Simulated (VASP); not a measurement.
A run of VASP 6.6.1 is set up as follows.

Contents of INCAR:

```
SYSTEM = LiMg3
  PREC = Accurate
  ENCUT = 600
  EDIFF = 1E-6
  ISMEAR = 1
  SIGMA = 0.1
  LREAL = .False.
  LASPH = .True.
  NELM = 80
  ALGO = Normal
  ISIF = 3
  LWAVE = .False.
  LCHARG = .False.
  GGA = B5
  ALDAX = 1.0
  AGGAX = 1.0
  AGGAC = 1.0
  ALDAC = 0.0
  IVDW = 12
  VDW_S6 = 1.0
  VDW_S8 = 2.6996
  VDW_A1 = 0.4298
  VDW_A2 = 4.2359
  IBRION = 2
  NSW = 80
  EDIFFG = -0.005
```

Contents of KPOINTS:

```
Automatic mesh
0
Gamma
  6 6 6
  0 0 0
```

File POSCAR:

```
LiMg3
1.0
    4.9266750000      0.0000000000      0.0000000000
    2.4633375000      4.2666257062      0.0000000000
    2.4633375000      1.4222085687      4.0226132928
Li Mg
1 3
Direct
    0.5000000000      0.5000000000      0.5000000000
    0.0000000000      0.0000000000      0.0000000000
    0.2500000000      0.2500000000      0.2500000000
    0.7500000000      0.7500000000      0.7500000000
```

Potentials or basis: VASP PAW PBE potentials, release 64 (Li_sv, Mg).

Run with:

```sh
$ cat potpaw_PBE.64/Li_sv/POTCAR potpaw_PBE.64/Mg/POTCAR > POTCAR
$ mpirun -np 1 vasp_std > vasp.out
```

(1) Predict the space group after relaxing (to 0.05 Å).

(2) Predict the relaxed volume.

## Answers

(1) Fm-3m (No. 225).

(2) 19.00 Å³/atom.

Caveat: the cutoff is under 1.25 times the usual one of these potentials, so pressure, stress and relaxed cells hold a basis-set (Pulay) error; the PAW data sets were made with another functional, which shifts forces and pressure a little; pairwise dispersion overbinds metals, which lowers pressure and volume.

Run time: the BLYP+D3(BJ) cell relaxation behind this (4 atoms in its input) took 96 s (wall time) on one MPI rank of Intel Xeon Platinum 8375C (Ice Lake). The host was shared, so the time is rough.
